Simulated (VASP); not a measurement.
# NaVS2 (R3m) in VASP: single point with PBEsol+U

Aim: the single point of NaVS2 with PBEsol+U.

Everything below comes from runs of VASP 6.6.1. Logs are shortened: lines on timing, memory, paths and dates and some standing lists are left out, and cuts for length are marked.

## (1) The cell of the first run

Symmetry: R3m, No. 160, trigonal system. The conventional cell has a = 3.346 Å, b = 3.346 Å, c = 21.020 Å, α = 90.00°, β = 90.00°, γ = 120.00°. Na (site symmetry 3m) has 6 S at 2.80 to 3.07 Å and 6 Na at 3.35 Å and 1 V at 3.57 Å within 3.7 Å. Within 3.0 Å of V (site symmetry 3m) lie 6 S at 2.27 to 2.39 Å. S (site symmetry 3m) has 3 V at 2.27 Å and 3 Na at 3.07 Å within 3.1 Å. Within 3.4 Å of S (site symmetry 3m) lie 3 V at 2.39 Å and 3 Na at 2.80 Å and 9 S at 3.23 to 3.35 Å.

## (2) Single point, PBEsol+U, collinear spin, antiferromagnetic start

Contents of INCAR:

```
  PREC = Accurate
  ENCUT = 520
  EDIFF = 1E-7
  ISMEAR = -1
  SIGMA = 0.05
  LREAL = False
  LASPH = True
  NELM = 150
  ALGO = Normal
  ISIF = 2
  LWAVE = False
  LCHARG = False
  ISPIN = 2
  MAGMOM = 0 0 1.58 -1.58 0.02 -0.02 -0.02 0.02
  LORBIT = 11
  LMAXMIX = 4
  LDAU = True
  LDAUTYPE = 2
  LDAUL = -1 2 -1
  LDAUU = 0 1.6 0
  LDAUJ = 0 0 0
  LDAUPRINT = 1
  GGA = PS
  NBANDS = 46
  KPAR = 4
```

Contents of KPOINTS:

```
Automatic mesh
0
Gamma
  10 10 5
```

Contents of POSCAR:

```
NaVS2
1.0
    1.6730000000      0.9659070004      7.0066666667
   -1.6730000000      0.9659070004      7.0066666667
    0.0000000000     -3.8636280014     14.0133333334
Na V S
2 2 4
Direct
    0.8300000000      0.8300000000      0.4150000000
    0.8300000000      0.8300000000      0.9150000000
    0.0000000000      0.0000000000      0.0000000000
    0.0000000000      0.0000000000      0.5000000000
    0.6100000000      0.6100000000      0.3050000000
    0.6100000000      0.6100000000      0.8050000000
    0.4000000000      0.4000000000      0.2000000000
    0.4000000000      0.4000000000      0.7000000000
```

Potentials or basis: VASP PAW PBE potentials, release 64 (Na_pv, V_sv, S).

The run is started by

```bash
cat potpaw_PBE.64/Na_pv/POTCAR potpaw_PBE.64/V_sv/POTCAR potpaw_PBE.64/S/POTCAR > POTCAR
mpirun -np 4 vasp_std > vasp.out
```

OUTCAR:

```text
PREC = Accurate
   ENCUT = 520
   EDIFF = 1E-7
   ISMEAR = -1
   LREAL = False
   LASPH = True
   NELM = 150
   ISIF = 2
   ISPIN = 2
   LORBIT = 11
   GGA = PS

 ion  position               nearest neighbor table
   1  0.830  0.830  0.415-
   2  0.830  0.830  0.915-
   3  0.000  0.000  0.000-   6 2.27   6 2.27   5 2.27   7 2.39   7 2.39   8 2.39
   4  0.000  0.000  0.500-   5 2.27   5 2.27   6 2.27   8 2.39   8 2.39   7 2.39
   5  0.610  0.610  0.305-   4 2.27   4 2.27   3 2.27
   6  0.610  0.610  0.805-   3 2.27   3 2.27   4 2.27
   7  0.400  0.400  0.200-   3 2.39   3 2.39   4 2.39
   8  0.400  0.400  0.700-   4 2.39   4 2.39   3 2.39

  LATTYP: Found a base centered monoclinic cell.
 ALAT       =    14.1458621670
 B/A-ratio  =     0.2365356003
 C/A-ratio  =     0.4096916776
 COS(beta)  =    -0.1365638925

  Lattice vectors:

 A1 = (   1.6730000000,   0.9659070004,   7.0066666667)
 A2 = (  -1.6730000000,   0.9659070004,   7.0066666667)
 A3 = (   0.0000000000,  -5.7954420022,  -0.0000000000)

Analysis of symmetry for initial positions (statically):
=====================================================================
 Subroutine PRICEL returns following result:

  LATTYP: Found a trigonal (rhomboedric) cell.
 ALAT       =     7.2681003785
 COS(alpha) =     0.8940307052
[... 12 lines left out ...]
 Subroutine GETGRP returns: Found  2 space group operations
 (whereof  2 operations were pure point group operations)
 out of a pool of  4 trial point group operations.

The static configuration has the point symmetry C_1h.

Analysis of symmetry for dynamics (positions and initial velocities):
=====================================================================
 Subroutine PRICEL returns following result:

  LATTYP: Found a trigonal (rhomboedric) cell.
 ALAT       =     7.2681003785
 COS(alpha) =     0.8940307052
[... 12 lines left out ...]
 Subroutine GETGRP returns: Found  2 space group operations
 (whereof  2 operations were pure point group operations)
 out of a pool of  4 trial point group operations.

The dynamic configuration has the point symmetry C_1h.

Analysis of structural, dynamic, and magnetic symmetry:
=====================================================================
 Subroutine PRICEL returns following result:

  LATTYP: Found a trigonal (rhomboedric) cell.
 ALAT       =     7.2681003785
 COS(alpha) =     0.8940307052
[... 12 lines left out ...]
 Subroutine GETGRP returns: Found  2 space group operations
 (whereof  2 operations were pure point group operations)
 out of a pool of  4 trial point group operations.

The overall configuration has the point symmetry C_1h.

 Subroutine INISYM returns: Found  2 space group operations
 (whereof  2 operations are pure point group operations),
 and found     2 'primitive' translations

----------------------------------------------------------------------------------------

                                     Primitive cell

  volume of cell :      67.9351

  direct lattice vectors                    reciprocal lattice vectors
     1.673000000  0.965907000  7.006666667     0.298864316  0.172549393  0.047573739
    -1.673000000  0.965907000  7.006666667    -0.298864316  0.172549393  0.047573739
     0.000000000 -1.931814001  7.006666667     0.000000000 -0.345098786  0.047573739

[... 172 lines left out ...]
  o =  0.2250  v =  0.0000  0.2239 -0.0613 -0.0000  0.9727  0.0000  0.0000  0.0000  0.0000  0.0000      0.0000  0.0000  0.0000  0.0000  0.0000  0.0000  0.0000  0.0000  0.0000  0.0000
  o =  0.2623  v =  0.0000  0.0000  0.0000  0.0000  0.0000  0.0000  0.8379  0.0153  0.0000 -0.5455      0.0000  0.0000  0.0000  0.0000  0.0000  0.0000  0.0000  0.0000  0.0000  0.0000
  o =  0.2827  v =  0.0000  0.0000  0.0000  0.0000  0.0000 -0.5308  0.0000 -0.0000  0.8475  0.0000      0.0000  0.0000  0.0000  0.0000  0.0000  0.0000  0.0000  0.0000  0.0000  0.0000
  o =  0.3236  v = -0.5322  0.0000 -0.0000  0.8466  0.0000  0.0000  0.0000  0.0000  0.0000  0.0000      0.0000  0.0000  0.0000  0.0000  0.0000  0.0000  0.0000  0.0000  0.0000  0.0000
  o =  0.3276  v =  0.0000  0.9741  0.0475  0.0000 -0.2212  0.0000  0.0000  0.0000  0.0000  0.0000      0.0000  0.0000  0.0000  0.0000  0.0000  0.0000  0.0000  0.0000  0.0000  0.0000
  o =  0.7042  v =  0.0000  0.0327 -0.9970 -0.0000 -0.0704  0.0000  0.0000  0.0000  0.0000  0.0000      0.0000  0.0000  0.0000  0.0000  0.0000  0.0000  0.0000  0.0000  0.0000  0.0000
  o =  0.7756  v = -0.8466  0.0000  0.0000 -0.5322 -0.0000  0.0000  0.0000  0.0000  0.0000  0.0000      0.0000  0.0000  0.0000  0.0000  0.0000  0.0000  0.0000  0.0000  0.0000  0.0000

atom =   4  type =  2  l = 2

 onsite density matrix

spin component  1

  0.1329  0.0000  0.0000 -0.0938 -0.0000
  0.0000  0.2123  0.0001  0.0000 -0.0767
  0.0000  0.0001  0.0676 -0.0000 -0.0054
 -0.0938  0.0000 -0.0000  0.2240 -0.0000
 -0.0000 -0.0767 -0.0054 -0.0000  0.1443

spin component  2

  0.6475  0.0000 -0.0000  0.2037  0.0000
  0.0000  0.3228 -0.0109  0.0000 -0.0232
 -0.0000 -0.0109  0.7016  0.0000  0.0326
  0.2037  0.0000  0.0000  0.4516 -0.0000
  0.0000 -0.0232  0.0326 -0.0000  0.2323

 occupancies and eigenvectors

  o =  0.0668  v =  0.0000  0.0747  0.9870  0.0000  0.1424  0.0000  0.0000  0.0000  0.0000  0.0000      0.0000  0.0000  0.0000  0.0000  0.0000  0.0000  0.0000  0.0000  0.0000  0.0000
  o =  0.0742  v = -0.8475  0.0000  0.0000 -0.5308 -0.0000  0.0000  0.0000  0.0000  0.0000  0.0000      0.0000  0.0000  0.0000  0.0000  0.0000  0.0000  0.0000  0.0000  0.0000  0.0000
  o =  0.0951  v =  0.0000 -0.5406  0.1601  0.0000 -0.8259  0.0000  0.0000  0.0000  0.0000  0.0000      0.0000  0.0000  0.0000  0.0000  0.0000  0.0000  0.0000  0.0000  0.0000  0.0000
  o =  0.2250  v =  0.0000  0.0000  0.0000  0.0000  0.0000  0.0000  0.2239 -0.0613 -0.0000  0.9727      0.0000  0.0000  0.0000  0.0000  0.0000  0.0000  0.0000  0.0000  0.0000  0.0000
  o =  0.2623  v =  0.0000  0.8379  0.0153  0.0000 -0.5455  0.0000  0.0000  0.0000  0.0000  0.0000      0.0000  0.0000  0.0000  0.0000  0.0000  0.0000  0.0000  0.0000  0.0000  0.0000
  o =  0.2827  v = -0.5308  0.0000 -0.0000  0.8475  0.0000  0.0000  0.0000  0.0000  0.0000  0.0000      0.0000  0.0000  0.0000  0.0000  0.0000  0.0000  0.0000  0.0000  0.0000  0.0000
  o =  0.3236  v =  0.0000  0.0000  0.0000  0.0000  0.0000 -0.5322  0.0000 -0.0000  0.8466  0.0000      0.0000  0.0000  0.0000  0.0000  0.0000  0.0000  0.0000  0.0000  0.0000  0.0000
  o =  0.3276  v =  0.0000  0.0000  0.0000  0.0000  0.0000  0.0000  0.9741  0.0475  0.0000 -0.2212      0.0000  0.0000  0.0000  0.0000  0.0000  0.0000  0.0000  0.0000  0.0000  0.0000
  o =  0.7042  v =  0.0000  0.0000  0.0000  0.0000  0.0000  0.0000  0.0327 -0.9970 -0.0000 -0.0704      0.0000  0.0000  0.0000  0.0000  0.0000  0.0000  0.0000  0.0000  0.0000  0.0000
  o =  0.7756  v =  0.0000  0.0000  0.0000  0.0000  0.0000 -0.8466  0.0000  0.0000 -0.5322 -0.0000      0.0000  0.0000  0.0000  0.0000  0.0000  0.0000  0.0000  0.0000  0.0000  0.0000

 number of electron      64.0000020 magnetization       0.0000000

 Free energy of the ion-electron system (eV)
  ---------------------------------------------------
  ext. energy  EPLUGINS =         0.00000000
  ---------------------------------------------------
  free energy    TOTEN  =       -44.39506008 eV

  energy without entropy =      -44.38127271  energy(sigma->0) =      -44.38816639

 E-fermi :   6.1325     XC(G=0): -10.2354

 val. band max:        6.1304373191   @ k =   0.0000   0.0000   0.2000
 cond. band min:       6.1406045191   @ k =   0.1000   0.1000   0.0000
 fundamental gap:      0.0101672000
 Fermi energy:         6.1324518068

 spin component 1

 k-point     1 :       0.0000    0.0000    0.0000
  band No.  band energies     occupation
      1     -58.7621      1.00000
      2     -57.2097      1.00000
      3     -32.9231      1.00000
      4     -32.7652      1.00000
      5     -32.5727      1.00000
      6     -31.6067      1.00000
[... 2249 lines left out ...]
     43      12.0377      0.00000
     44      12.4730      0.00000

 [... further k-points ...]

 [bands above 44 left out]

------------------------ aborting loop because EDIFF is reached ----------------------------------------

  FORCE on cell =-STRESS in cart. coord.  units (eV):
  Direction    XX          YY          ZZ          XY          YZ          ZX
  --------------------------------------------------------------------------------------
  -------------------------------------------------------------------------------------
  Total        8.5963546     10.3518249      5.0948986      0.0000000      0.4863208      0.0000000
  in kB      101.3680159    122.0684821     60.0789269      0.0000000      5.7346841      0.0000000
  external PRESSURE =      94.5051416 kB  Pullay stress =       0.0000000 kB

 VOLUME and BASIS-vectors are now :
 -----------------------------------------------------------------------------
  energy-cutoff  :      520.00
  volume of cell :      135.87
      direct lattice vectors                 reciprocal lattice vectors
     1.673000000  0.965907000  7.006666667     0.298864316  0.172549393  0.047573739
    -1.673000000  0.965907000  7.006666667    -0.298864316  0.172549393  0.047573739
     0.000000000 -3.863628001 14.013333333     0.000000000 -0.172549393  0.023786870

 POSITION                                       TOTAL-FORCE (eV/Angst)
 -----------------------------------------------------------------------------------
      0.00000      0.00000     17.44660         0.000000      0.003394      0.238204
      0.00000     -1.93181     24.45327         0.000000      0.003394      0.238204
      0.00000      0.00000      0.00000         0.000000     -0.007346      1.887597
      0.00000     -1.93181      7.00667         0.000000     -0.007346      1.887597
      0.00000      0.00000     12.82220         0.000000     -0.095648     -3.032897
      0.00000     -1.93181     19.82887         0.000000     -0.095648     -3.032897
      0.00000      0.00000      8.40800         0.000000      0.099600      0.907097
      0.00000     -1.93181     15.41467         0.000000      0.099600      0.907097
 -----------------------------------------------------------------------------------
    total drift:                                0.000000     -0.000002      0.000438

  FREE ENERGIE OF THE ION-ELECTRON SYSTEM (eV)
  ---------------------------------------------------
  free  energy   TOTEN  =       -44.3950600761 eV

  energy  without entropy=      -44.3812727095  energy(sigma->0) =      -44.38816639

 total charge

# of ion       s       p       d       tot
------------------------------------------
    1        0.060   5.985   0.000   6.045
    2        0.060   5.985   0.000   6.045
    3        2.259   6.260   3.105  11.624
    4        2.259   6.260   3.105  11.624
    5        1.324   2.478   0.000   3.803
    6        1.324   2.478   0.000   3.803
    7        1.323   2.448   0.000   3.771
    8        1.323   2.448   0.000   3.771
--------------------------------------------------
tot          9.932  34.344   6.210  50.486

 magnetization (x)

# of ion       s       p       d       tot
------------------------------------------
    1       -0.002  -0.000   0.000  -0.002
    2        0.002   0.000   0.000   0.002
    3        0.010   0.015   1.568   1.593
    4       -0.010  -0.015  -1.568  -1.593
    5        0.002   0.018   0.000   0.020
    6       -0.002  -0.018   0.000  -0.020
    7       -0.001  -0.019   0.000  -0.021
    8        0.001   0.019   0.000   0.021
--------------------------------------------------
tot          0.000   0.000   0.000   0.000
```

Wall time 30 min (4 MPI ranks of Intel Xeon 6975P-C (Granite Rapids), shared host); peak memory 1.7 GiB.

Results:

* Free energy: -44.3951 eV
* Pressure: 9.5 GPa
* Largest force: 3.034 eV/Å
* Band gap on the k mesh: zero (filled and empty bands overlap)
* Net moment: 0.00 μB per cell
* Site moments: Na -0.00, +0.00; V +1.59, -1.59; S +0.02, -0.02 (each value once) μB
* Valence electrons inside the program's atomic spheres: Na 6.04; V 11.62; S 3.80, 3.77 (each value once)

Forces in eV/Å, atoms in the order of the input:
```
Na   0.000  0.003  0.238
Na   0.000  0.003  0.238
V    0.000 -0.007  1.888
V    0.000 -0.007  1.888
S    0.000 -0.096 -3.033
S    0.000 -0.096 -3.033
S    0.000  0.100  0.907
S    0.000  0.100  0.907
```

Eigenvalues of the final occupation matrices:
```tsv
site	spin	trace	eigenvalues
site 3 d	1	2.36	0.22 0.32 0.33 0.70 0.78
site 3 d	2	0.78	0.07 0.07 0.10 0.26 0.28
site 4 d	1	0.78	0.07 0.07 0.10 0.26 0.28
site 4 d	2	2.36	0.22 0.32 0.33 0.70 0.78
```

Caveat: the stress differs along the axes, from 6 to 12 GPa; the antiferromagnetic order is the one typed at the start, and another may lie lower; the PAW data sets were made with another functional, which shifts forces and pressure a little.
